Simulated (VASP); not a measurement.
# Shielding tensors and field gradients of ZrO2 (Cubic zirconia)

Aim: NMR shielding tensors and field gradients of ZrO2 (Cubic zirconia). The cell is of the fluorite type, one of the forms listed for this formula, which need not be the common one. The start is a cell from a database of measured crystal structures.

Program: VASP 6.6.1. Level of theory: PBE; plane waves and PAW (Zr_sv, O), in the first sound run; inputs show where later runs differ. Results are calculated unless marked as measured.

The database entry behind the starting cell differs from later determinations by our own check (about 0.5 % short), so it need not match the best structure at ambient conditions.

### 1. The structure

It takes space group Fm-3m (No. 225, cubic). The conventional cell has a = 5.070 Å, b = 5.070 Å, c = 5.070 Å, α = 90.00°, β = 90.00°, γ = 90.00°. Zr has 8 O at 2.20 Å nearest. O has 4 Zr at 2.20 Å nearest. Farther neighbours and most contacts between anions are not listed.

### 2. Ground state

The next steps need an insulator, so the gap is checked first.

INCAR

```
SYSTEM = ZrO2
PREC = Accurate
ENCUT = 520
EDIFF = 1E-07
NELM = 100
ISMEAR = 0
SIGMA = 0.01
LREAL = .FALSE.
ALGO = Normal
GGA = PE
NBANDS = 18
LASPH = .TRUE.
LORBIT = 11
LWAVE = .FALSE.
LCHARG = .FALSE.
KPAR = 2
```

POSCAR

```
ZrO2
1.0
    0.0000000000      2.5350000000      2.5350000000
    2.5350000000      0.0000000000      2.5350000000
    2.5350000000      2.5350000000      0.0000000000
Zr O
1 2
Direct
    0.0000000000      0.0000000000      0.0000000000
    0.7500000000      0.7500000000      0.7500000000
    0.2500000000      0.2500000000      0.2500000000
```

KPOINTS

```
Automatic mesh
0
Gamma
6 6 6
0 0 0
```

The projector-augmented-wave data sets are Zr_sv and O (PBE family, release 64).

Started as:

```console
mpirun -np 2 vasp_std
```

What it wrote:

```text
[banner, memory and clock lines left out]
running    2 mpi-ranks, on    1 nodes
 distrk:  each k-point on    1 cores,    2 groups
 distr:  one band on    1 cores,    1 groups

 POSCAR found type information on POSCAR ZrO
 POSCAR found :  2 types and       3 ions
 LDA part: xc-table for (Slater+PW92), standard interpolation
 POSCAR, INCAR and KPOINTS ok, starting setup
 FFT: planning ... GRIDC
 FFT: planning ... GRID_SOFT
 FFT: planning ... GRID
 WAVECAR not read
 entering main loop
       N       E                     dE             d eps       ncg     rms          rms(c)
DAV:   1     0.181313588083E+03    0.18131E+03   -0.14774E+04   576   0.137E+03
DAV:   2    -0.261395405830E+02   -0.20745E+03   -0.20261E+03   724   0.353E+02
DAV:   3    -0.345922293286E+02   -0.84527E+01   -0.84242E+01   774   0.694E+01
DAV:   4    -0.348572383655E+02   -0.26501E+00   -0.26488E+00   794   0.951E+00
DAV:   5    -0.348604091528E+02   -0.31708E-02   -0.31706E-02   722   0.111E+00    0.248E+01
DAV:   6    -0.285955875338E+02    0.62648E+01   -0.25497E+01   590   0.418E+01    0.877E+00
DAV:   7    -0.285730870438E+02    0.22500E-01   -0.13444E+00   816   0.818E+00    0.680E+00
DAV:   8    -0.285475097056E+02    0.25577E-01   -0.19378E-01   602   0.433E+00    0.598E-01
DAV:   9    -0.285451080584E+02    0.24016E-02   -0.22491E-02   700   0.104E+00    0.389E-01
DAV:  10    -0.285464208547E+02   -0.13128E-02   -0.50323E-03   600   0.720E-01    0.211E-01
DAV:  11    -0.285464297638E+02   -0.89091E-05   -0.16333E-03   584   0.375E-01    0.179E-01
DAV:  12    -0.285463459206E+02    0.83843E-04   -0.25791E-04   614   0.147E-01    0.178E-02
DAV:  13    -0.285463465426E+02   -0.62195E-06   -0.21106E-05   724   0.382E-02    0.149E-02
DAV:  14    -0.285463461811E+02    0.36149E-06   -0.37548E-06   606   0.164E-02    0.306E-03
DAV:  15    -0.285463462125E+02   -0.31437E-07   -0.12895E-07   544   0.322E-03
   1 F= -.28546346E+02 E0= -.28546346E+02  d E =-.752582E-32
```

Wall time 7.6 s (2 MPI ranks of Intel Xeon Platinum 8259CL at 2.50GHz (Skylake/Cascade Lake), shared host); peak memory 0.29 GiB; 14 s of CPU time.

Lines that name or quote the potential files are left out of all logs, and their timing lines are given in words.

From OUTCAR (step 2):

```text
ion  position               nearest neighbor table
   1  0.000  0.000  0.000-   2 2.20   2 2.20   2 2.20   2 2.20   3 2.20   3 2.20   3 2.20   3 2.20

  LATTYP: Found a face centered cubic cell.
 ALAT       =     5.0700000000

 Subroutine GETGRP returns: Found 48 space group operations
 (whereof 48 operations were pure point group operations)

The static configuration has the point symmetry O_h .

 Found     16 irreducible k-points:

   k-points           NKPTS =     16   k-points in BZ     NKDIM =     16   number of bands    NBANDS=     18

   dimension x,y,z NGX =    28 NGY =   28 NGZ =   28
   dimension x,y,z NGXF=    56 NGYF=   56 NGZF=   56

   ENCUT  =  520.0 eV  38.22 Ry    6.18 a.u.   6.67  6.67  6.67*2*pi/ulx,y,z

   NELECT =      24.0000    total number of electrons

 k-points in reciprocal lattice and weights: Automatic mesh
   0.00000000  0.00000000  0.00000000       0.005
   0.16666667  0.00000000  0.00000000       0.037
   0.33333333  0.00000000  0.00000000       0.037
   0.50000000  0.00000000  0.00000000       0.019
   0.16666667  0.16666667  0.00000000       0.028
   0.33333333  0.16666667  0.00000000       0.111
   0.50000000  0.16666667  0.00000000       0.111
  -0.33333333  0.16666667  0.00000000       0.111
  -0.16666667  0.16666667  0.00000000       0.056
[...]
-0.33333333  0.33333333  0.16666667       0.111
  -0.33333333  0.50000000  0.16666667       0.056

 average (electrostatic) potential at core
       1 -75.6433       2 -66.3961       3 -66.3961

 E-fermi :   7.4383

 k-point     1 :       0.0000    0.0000    0.0000
  band No.  band energies     occupation
    ...
      8       2.0579      2.00000
      9       2.0579      2.00000
     10       6.8226      2.00000
     11       6.8226      2.00000
     12       6.8226      2.00000
     13      10.7431      0.00000
     14      10.7431      0.00000
     15      14.0256      0.00000
     16      16.8686      0.00000
     17      16.8686      0.00000
    ...

 k-point     2 :       0.1667    0.0000    0.0000
  band No.  band energies     occupation
    ...
      8       2.3195      2.00000
      9       2.7844      2.00000
     10       6.2204      2.00000
     11       6.3706      2.00000
     12       6.3706      2.00000
     13      11.1984      0.00000
     14      11.1984      0.00000
     15      14.6257      0.00000
     16      16.1952      0.00000
     17      16.4890      0.00000
    ...

 k-point     3 :       0.3333    0.0000    0.0000
  band No.  band energies     occupation
    ...
      8       2.8446      2.00000
      9       4.1728      2.00000
     10       5.2782      2.00000
     11       5.8208      2.00000
     12       5.8208      2.00000
     13      11.5262      0.00000
     14      11.5262      0.00000
     15      13.7536      0.00000
     16      16.0148      0.00000
     17      16.0148      0.00000
    ...

  Total        1.4446247      1.4446247      1.4446247      0.0000000      0.0000000      0.0000000
  in kB       71.0398026     71.0398026     71.0398026      0.0000000      0.0000000      0.0000000
  external PRESSURE =      71.0398026 kB  Pullay stress =       0.0000000 kB

  energy-cutoff  :      520.00
  volume of cell :       32.58
      direct lattice vectors                 reciprocal lattice vectors
     0.000000000  2.535000000  2.535000000    -0.197238659  0.197238659  0.197238659
     2.535000000  0.000000000  2.535000000     0.197238659 -0.197238659  0.197238659
     2.535000000  2.535000000  0.000000000     0.197238659  0.197238659 -0.197238659

 POSITION                                       TOTAL-FORCE (eV/Angst)
 -----------------------------------------------------------------------------------
      0.00000      0.00000      0.00000        -0.000000      0.000000     -0.000000
      3.80250      3.80250      3.80250         0.000000     -0.000000      0.000000
      1.26750      1.26750      1.26750        -0.000000      0.000000     -0.000000
 -----------------------------------------------------------------------------------
    total drift:                                0.000000      0.000000      0.000000

  FREE ENERGIE OF THE ION-ELECTRON SYSTEM (eV)
  ---------------------------------------------------
  free  energy   TOTEN  =       -28.5463462125 eV

  energy  without entropy=      -28.5463462125  energy(sigma->0) =      -28.54634621

 total charge
# of ion       s       p       d       tot
------------------------------------------
    1        2.171   6.055   1.321   9.547
    2        1.565   3.546   0.000   5.111
    3        1.565   3.546   0.000   5.111
--------------------------------------------------
tot          5.300  13.147   1.321  19.769

[... 3 further parts left out ...]
```

The gap is read on the k-mesh alone, so it is an upper bound where the band edges lie off the mesh.

A gap read on the k-mesh alone can miss the band edges.

This step gave:

| Item | Value |
| --- | --- |
| free energy (TOTEN) | -28.55 eV |
| Fermi energy | 7.438 eV |
| pressure | 7.104 GPa |
| gap on the k-mesh | 3.385 eV |
| least direct gap on the k-mesh | 3.839 eV |

The cell has a gap of 3.39 eV on this mesh and a pressure of +7.1 GPa, which holds the misfit of the given cell and coordinates with this functional, and any error of cutoff, mesh and data sets. Spin-orbit coupling is left out, which can shift or reorder these edges.

(Continued in part 2 of 4.)

[Lines on the potential files, build, host, timing and source positions are cut from VASP's logs without a mark.]

[Logs are printed without paths, hosts, clocks, repeated set-up lines and the standing remarks that a program may print on its own settings, such as how far it seeks lower states.]

[Hosts, paths, dates, database ids (printed as entryN), source tags and the programs' standing remarks are cut or masked in the printed files.]
